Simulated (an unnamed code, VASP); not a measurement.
# Cross-check of VS between VASP and the unnamed code, part 2 of 2

Wanted: the spread between two codes on one cell, functional and k mesh. The cell is taken from a series of VASP runs on this material, whose earlier steps may have relaxed, scaled or displaced it; both programs get it as it stands.

VASP 6.6.1 and the unnamed code.

So far: The structure; VASP: relaxation of cell and atoms, PBEsol.

## Step 3: unnamed code: relaxation of cell and atoms, PBEsol

Level of this step: the unnamed code beside VASP: Kohn-Sham DFT, plane waves, PBEsol (unnamed code).

The unnamed code runs on its default PAW (the set named soft_2) files.

The same cell, functional, mesh and smearing now go to the unnamed code, which takes its cutoff from its data sets.

input.yaml reads:

```yaml
crystal:
  lattice:
    - [3.1200916871, 0.0, 0.0]
    - [-1.5600458435, 2.7020786632, 0.0]
    - [0.0, 0.0, 6.0654008038]
  atoms:
    - { symbol: V, position: [0.0, 0.0, 0.5], spin: 2.0 }
    - { symbol: V, position: [0.0, 0.0, 0.0], spin: 2.0 }
    - { symbol: S, position: [0.6666666667, 0.3333333333, 0.75] }
    - { symbol: S, position: [0.3333333333, 0.6666666667, 0.25] }
hamiltonian:
  xc: pbesol
  pseudopotentials: { kind: paw }
magnetization:
  spin_polarized: true
kpoints:
  mp_grid: { grid: [16, 16, 8] }
scf:
  occupations: { method: gaussian, width: 0.05 }
relax:
  f_tol: 0.01
  max_steps: 60
  cell: { stress_tol: 0.05 }
output:
  forces: true
  stress: true
  write_density: true
  write_potential: true
  elf: true
  volumetric_format: npy
```

On the command line:

```
$ dft run input.yaml --threads 4 --pin off --max-ram 9216MiB --backend cpu --events-out ev --progress --plain --runs-dir out
```

Numbers of over 12 decimals in the logs are rounded to 6 here.

Output:

```text
Engine: dft, aarch64-unknown-linux-gnu
Pseudopotentials: kind: paw
Pseudopotential: V, paw, valence charge 13, recommended cutoff 420 eV (normal), V.paw
Pseudopotential: S, paw, valence charge 6, recommended cutoff 420 eV (normal), S.paw
Functional definition: PBEsol
  exchange = pbesol_x
  correlation = pbesol_c
Crystal: 4 atoms, lattice volume = 51.136 Å³
Basis set: ecut = 420 eV, 1005 PW (Γ), exchange–correlation on 48×48×90 points (8 copies of the dense FFT grid, shifted against one another)
Bands: 26, of which v1, the nominal top of the filled ones, is band 19 counted from 1 (18 counted from 0)
Symmetry: 24 space group operations
Space group: P63/mmc (ITA 194), of the structure as read, at distance tolerance 3.7e-5 Å
Magnetic group: BNS 194.263 (UNI 1493), of the structure as read, at distance tolerance 3.7e-5 Å
k-points: 150 of 2048
Non-local potential: V, projectors of the file, l = 0: 3, l = 1: 2, l = 2: 3, l = 3: 1
Non-local potential: S, projectors of the file, l = 0: 2, l = 1: 2, l = 2: 2
PAW form: soft (Blöchl's): semilocal exchange-correlation on the pseudo side does not see the compensation charge
PAW frozen core: V, regenerated for the run's functional, and the local potential with it (the file was generated under x = pbe(κ = 0.804, μ = 0.219515), c = pbe(β = 0.066725))
PAW frozen core: S, regenerated for the run's functional, and the local potential with it (the file was generated under x = pbe(κ = 0.804, μ = 0.219515), c = pbe(β = 0.066725))
PAW one-centre angular grid: V, 590 points (default); XC on 64 Gauss nodes
PAW one-centre angular grid: S, 110 points (default); XC on 64 Gauss nodes
Initial density: superposition of atomic densities (chi_scale 0.1, normalization cell, long waves kept (reshape's long-wave potential 0.00 eV rms))
Starting moments: Σ|m| = 4 μB on 2 of 4 sites
Initial wavefunctions: pseudopotential atomic-orbital guess
Functional: x = pbesol(κ = 0.804, μ = 0.123457), c = pbesol(β = 0.046)
iter 1 solved again at ethr=1.71e-3 eV; its pass at ethr=3.10e-3 eV (dr2=6.50e-1 eV) is discarded
SCF iter   1: F=—  HF=-7541.293535 eV  |F-HF|=—  |Δ(HF+E_count)|=         —  Δρ=4.19e-2 (↑3.08e-2 ↓4.19e-2)  dr2=6.53e-1  dr2_m=4.68e-1  M=2.618 μB ∫|m|=2.834 μB  β_m=0.30  ethr=1.71e-3  ⟨swp⟩=1.0  Hψ=41419  notcnv=0
Mixer restart at iter 1: flushing history
preconditioner: auto → Kerker (q_TF=auto, 2.597 Å⁻¹)  [metal: Δε(μ)=0.013 eV  Ē_g=8.548 eV  σ=0.050 eV  W_gap=0.14  n_scr=22 (ndim 8)  ℏωp=24.4 eV  f_vac=0.000  D(μ)=3.46/eV (n_scr^D=36)]
spin=Collinear: Kerker preconditioning applied to the charge; magnetization (m = ρ↑ − ρ↓) channel mixes plain (no charge-response kernel on spin).
SCF iter   2: F=—  HF=-7542.506747 eV  |F-HF|=—  |Δ(HF+E_count)|=    1.21e0  Δρ=3.59e-2 (↑2.61e-2 ↓3.59e-2)  dr2=4.97e-1  dr2_m=3.56e-1  M=2.420 μB ∫|m|=2.643 μB  β_m=0.40  ethr=1.71e-3  ⟨swp⟩=2.0  Hψ=9821  notcnv=0
SCF iter   3: F=—  HF=-7544.170913 eV  |F-HF|=—  |Δ(HF+E_count)|=    1.66e0  Δρ=1.84e-2 (↑1.84e-2 ↓1.84e-2)  dr2=5.72e-2  dr2_m=1.48e-1  M=1.602 μB ∫|m|=1.830 μB  β_m=0.82  ethr=1.31e-3  ⟨swp⟩=2.3  Hψ=13475  notcnv=0  defer=51
SCF iter   4: F=—  HF=-7544.566679 eV  |F-HF|=—  |Δ(HF+E_count)|=         —  Δρ=2.44e-2 (↑2.44e-2 ↓1.96e-2)  dr2=4.31e-2  dr2_m=2.21e-1  M=0.202 μB ∫|m|=0.330 μB  β_m=0.82  ethr=1.50e-4  ⟨swp⟩=2.8  Hψ=17052  notcnv=0  defer=524
Mixer restart at iter 4: flushing history
SCF iter   5: F=—  HF=-7544.558617 eV  |F-HF|=—  |Δ(HF+E_count)|=   8.06e-3  Δρ=9.16e-3 (↑9.16e-3 ↓8.31e-3)  dr2=5.37e-3  dr2_m=3.48e-2  M=0.079 μB ∫|m|=0.137 μB  β_m=0.91  ethr=1.13e-4  ⟨swp⟩=2.0  Hψ=11207  notcnv=0  defer=566
SCF iter   6: F=—  HF=-7544.553360 eV  |F-HF|=—  |Δ(HF+E_count)|=   5.26e-3  Δρ=9.05e-4 (↑4.33e-4 ↓9.05e-4)  dr2=9.98e-4  dr2_m=4.22e-5  M=0.003 μB ∫|m|=0.007 μB  β_m=0.96  ethr=1.41e-5  ⟨swp⟩=2.5  Hψ=15667  notcnv=0  defer=529
SCF iter   7: F=—  HF=-7544.553543 eV  |F-HF|=—  |Δ(HF+E_count)|=   1.83e-4  Δρ=5.12e-4 (↑5.12e-4 ↓3.05e-4)  dr2=2.34e-4  dr2_m=7.18e-6  M=0.001 μB ∫|m|=0.002 μB  β_m=0.89  ethr=2.63e-6  ⟨swp⟩=2.5  Hψ=12341  notcnv=0  defer=527
SCF iter   8: F=—  HF=-7544.553690 eV  |F-HF|=—  |Δ(HF+E_count)|=   1.47e-4  Δρ=1.04e-4 (↑4.60e-5 ↓1.04e-4)  dr2=4.30e-6  dr2_m=1.91e-6  M=0.001 μB ∫|m|=0.001 μB  β_m=0.80  ethr=6.17e-7  ⟨swp⟩=2.0  Hψ=12981  notcnv=0  defer=527
SCF iter   9: F=—  HF=-7544.553693 eV  |F-HF|=—  |Δ(HF+E_count)|=   2.76e-6  Δρ=3.57e-5 (↑3.57e-5 ↓2.13e-5)  dr2=3.51e-7  dr2_m=2.61e-7  M=0.000 μB ∫|m|=0.000 μB  β_m=0.90  ethr=1.13e-8  ⟨swp⟩=2.0  Hψ=13548  notcnv=0  defer=527
SCF iter  10: F=—  HF=-7544.553694 eV  |F-HF|=—  |Δ(HF+E_count)|=   1.35e-6  Δρ=8.48e-6 (↑8.48e-6 ↓5.79e-6)  dr2=3.83e-8  dr2_m=1.34e-8  M=0.000 μB ∫|m|=0.000 μB  β_m=0.95  ethr=9.23e-10  ⟨swp⟩=2.0  Hψ=10781  notcnv=0  defer=527
SCF iter  11: F=—  HF=-7544.553694 eV  |F-HF|=—  |Δ(HF+E_count)|=   8.98e-8  Δρ=2.14e-6 (↑2.14e-6 ↓1.04e-6)  dr2=4.02e-9  dr2_m=5.52e-10  M=0.000 μB ∫|m|=0.000 μB  β_m=0.98  ethr=1.01e-10  ⟨swp⟩=2.0  Hψ=10806  notcnv=0  defer=527
SCF iter  12: F=—  HF=-7544.553694 eV  |F-HF|=—  |Δ(HF+E_count)|=   1.95e-9  Δρ=2.14e-7 (↑1.72e-7 ↓2.14e-7)  dr2=7.05e-11  dr2_m=1.52e-12  M=-0.000 μB ∫|m|=0.000 μB  β_m=0.99  ethr=1.06e-11  ⟨swp⟩=2.0  Hψ=10855  notcnv=0  defer=527
SCF iter  13: F=-7544.553694 eV  HF=-7544.553694 eV  |F-HF|=9.09e-13  |Δ(HF+E_count)|=    0.00e0  Δρ=3.66e-8 (↑3.66e-8 ↓3.03e-8)  dr2=9.00e-13  dr2_m=1.45e-14  M=-0.000 μB ∫|m|=0.000 μB  ethr=1.00e-12  ⟨swp⟩=4.0  Hψ=31635  notcnv=0
WARN: the starting moments were not kept: the SCF closed with an absolute magnetisation of 1.8e-7 μB, where they sum to 4 μB in size (2 sites). That is at most 0.1 of that sum. Measured as dr2_m measures the in/out step, that magnetisation stands 1.2e-14 eV from none, at or under the dr2_threshold of 1.0e-7 eV: it is no larger than a step whose dr2_m would equal this threshold. The system may hold no moment; this SCF [...]
SCF 1 converged in 13 iterations: F = -7544.553694 eV  dr2 = 9.00e-13
  greatest PAW one-centre occupation: 0.999 electrons in one spin orbital (limit 2), on the V atom at site 0 (counted from 0), in its partial waves of l = 0
relax step   1: F+E_penalty+E_count = -7544.55369407 eV  Δ(F+E_penalty+E_count) = +0.000e0 eV  max|allowed force component| = 3.180e-17 eV/Å  Δτ_max = 0.0000 Å  P = -0.381 GPa  Ω = 51.136 Å³  (13 SCF iters, accepted)
[...]
relax step   2: F+E_penalty+E_count = -7544.55382520 eV  Δ(F+E_penalty+E_count) = -1.311e-4 eV  max|allowed force component| = 3.701e-17 eV/Å  Δτ_max = 0.0000 Å  P = -0.123 GPa  Ω = 51.066 Å³  energy of the carried Pulay correction = +1.929e-5 eV  (6 SCF iters, dr2 threshold 4.00e-7 eV, accepted)
[...]
relax step   3: F+E_penalty+E_count = -7544.55384737 eV  Δ(F+E_penalty+E_count) = -2.217e-5 eV  max|allowed force component| = 6.939e-17 eV/Å  Δτ_max = 0.0000 Å  P = -0.000 GPa  Ω = 51.034 Å³  energy of the carried Pulay correction = +2.839e-5 eV  (6 SCF iters, dr2 threshold 5.98e-8 eV, accepted)
[...]
relax step   4: F+E_penalty+E_count = -7544.55381946 eV  Δ(F+E_penalty+E_count) = +2.791e-5 eV  max|allowed force component| = 6.245e-17 eV/Å  Δτ_max = 0.0000 Å  P = -0.001 GPa  Ω = 51.034 Å³  stress off target by 1.48e-3 GPa  SCF on the basis re-selected at this cell (its energy is not comparable with the rows above)  (5 SCF iters)
basis re-selected at this cell: Δ(F+E_penalty+E_count) = +2.791e-5 eV, ΔP = -0.000 GPa vs the last step (what re-selecting the basis moved, of the pressure what is left beyond the Pulay correction that the steps carried, after the strain that the cell walked since its last selection, with what the two solves' SCF thresholds leave and, on support functions, any second-order correction that the steps lacked; it is no m [...]
SCF converged after 5 iterations
Magnetization: 0.0000 μB (19.0000 up, 19.0000 down)
Absolute magnetization: 0.0000 μB (∫|ρ↑−ρ↓|, with the PAW one-centre terms)
Spin contamination: 0.0000 ħ² per cell (⟨S²⟩ above its minimum at these occupations)
Per-site moments (μB) at R_I (Å): [(5.906520961778324e-8, 0.970624), (5.906520971635845e-8, 0.970624), (-5.1450157392812885e-9, 0.970624), (-5.145015610373313e-9, 0.970624)]
Free energy (F): -7544.553819 eV
Harris-Foulkes:  -7544.553819 eV  (|F-HF|=1.18e-11)
Internal energy: -7544.550720 eV  (E = F + TS)
E sigma→0 (E₀):  -7544.552270 eV
Entropy (-TS):   -0.003100 eV (-0.775 meV/atom)
Fermi energy:    16.044516 eV
--- Per-component energies (eV) ---
  E_band       = -244.160981
  E_kinetic    = 901.130028
  E_local      = -2215.376856  (includes V_loc(G=0)·N_el)
  E_nonlocal   = -29.954803
  E_hartree    = 1010.623678
  E_xc         = -456.813891
  E_vxc        = -512.079373  (∫ρ·V_xc dr)
  E_paw        = -3343.988215  (= ΣΔE_a)
  E_vpaw       = -409.127672  (= ΣTr[D̂ρ^β])
  E_aug_tail   = 0.000531  (compensation charges beyond the density's cutoff)
  E_ewald      = -3410.594450
  E_core_change = 0.423257  (= ΣΔE_core)
  E_smearing   = -0.003100  (= −TS)
  E_closure    = 0.000000  (closes the sum)
  Σ components = -7544.553819   (vs F -7544.553819, Δ=0.00e0)
--- Forces (eV/Å), atoms counted from 1 ---
  atom   1  V      0.00000000    -0.00000000     0.00000000
  atom   2  V     -0.00000000    -0.00000000     0.00000000
  atom   3  S     -0.00000000     0.00000000     0.00000000
  atom   4  S      0.00000000    -0.00000000     0.00000000
  max |Σ_I F_I| component: 9.25e-18 eV/Å
--- Stress (GPa, compression-positive) ---
       -0.001476      -0.000000       0.000000
       -0.000000      -0.001476      -0.000000
        0.000000      -0.000000       0.001155
  P = ⅓ Tr σ = -0.0006 GPa (-0.006 kbar)
--- Band table (eV; the first three rows and the last of 300) ---
  k-point 0 ↑: bands = [... 15 lower, 14.6730, 14.6730, 14.8681, 14.8681, 15.1186, 15.1186, 16.5940, 16.5940, ... 3 higher]
  k-point 1 ↑: bands = [... 15 lower, 14.0969, 14.0969, 15.1560, 15.1560, 15.4435, 15.4435, 16.5898, 16.5898, ... 3 higher]
  k-point 2 ↑: bands = [... 15 lower, 13.4875, 14.1605, 15.2649, 15.2649, 15.8721, 15.8721, 16.5593, 16.7694, ... 3 higher]
  k-point 149 ↓: bands = [... 15 lower, 10.2455, 14.8042, 14.8042, 16.7588, 16.7588, 17.1342, 17.1342, 17.4115, ... 3 higher]
--- Relaxed structure (3 steps of the walk, 3 accepted, 1 SCFs on fresh bases) ---
  F+E_penalty+E_count = -7544.55381946 eV   max|allowed force component| = 6.245e-17 eV/Å   (the final SCF, on the basis selected at the relaxed cell)
  cell:  # Å, volume = 51.0336 Å³
    - [3.118229, -2.8850357060232874e-11, 0.0]
    - [-1.559115, 2.700466, 0.0]
    - [0.0, 0.0, 6.060518]
  atoms:
    - { symbol: V, position: [0, 0, 0.5] }
    - { symbol: V, position: [0, 0, 0] }
    - { symbol: S, position: [0.666667, 0.333333, 0.750000] }
    - { symbol: S, position: [0.333333, 0.666667, 0.25] }
```

Wall time 44 s (4 threads of Arm Neoverse N1, shared host); peak memory 0.6 GiB; 2.8 min of CPU time.

## Step 4: Side by side

Known differences besides the potentials themselves: both relaxations stop at a tolerance, which leaves soft axes loose, and VASP keeps its plane-wave basis; the cutoff is 420 eV in the unnamed code and 520 eV in VASP; the unnamed code makes its cores anew for this functional, VASP keeps those of its PBE data sets; the unnamed code adds a Pulay correction to the stress that steers its cell, VASP none. Total energies have different zeros and are not compared.

Compared:

| quantity | unnamed code | VASP | difference |
| --- | --- | --- | --- |
| volume (Å³) | 51.03 | 51.14 | -0.20 % |
| edge a after relaxation, in the typed setting (Å) | 3.118 | 3.120 | -0.06 % |
| edge c after relaxation, in the typed setting (Å) | 6.061 | 6.065 | -0.08 % |

The walks stopped with 0.00 GPa left in the unnamed code and -0.01 GPa in VASP; each walk ends within a tolerance, so the volume difference is uncertain by about these residues over the bulk modulus, most in soft cells.

## Step 5: Summary of results

```
difference in volume (relaxation of cell and atoms, PBEsol) : -0.20 %
```

**Reading.** The difference in volume is -0.20 % (relaxation of cell and atoms, PBEsol), within the 1.2 % picked in this series as the mark of a large difference, as far as the stopping tolerances let one tell. Such differences can come from data sets, numerical settings and the points named under the comparisons, not from the functional's error against experiment.

[Lines on the potential files, build, host, timing and source positions are cut from VASP's logs without a mark.]

[Logs are printed without paths, hosts, clocks, repeated set-up lines and the standing remarks that a program may print on its own settings, such as how far it seeks lower states.]

[Hosts, paths, dates, database ids (printed as entryN), source tags and the programs' standing remarks are cut or masked in the printed files.]
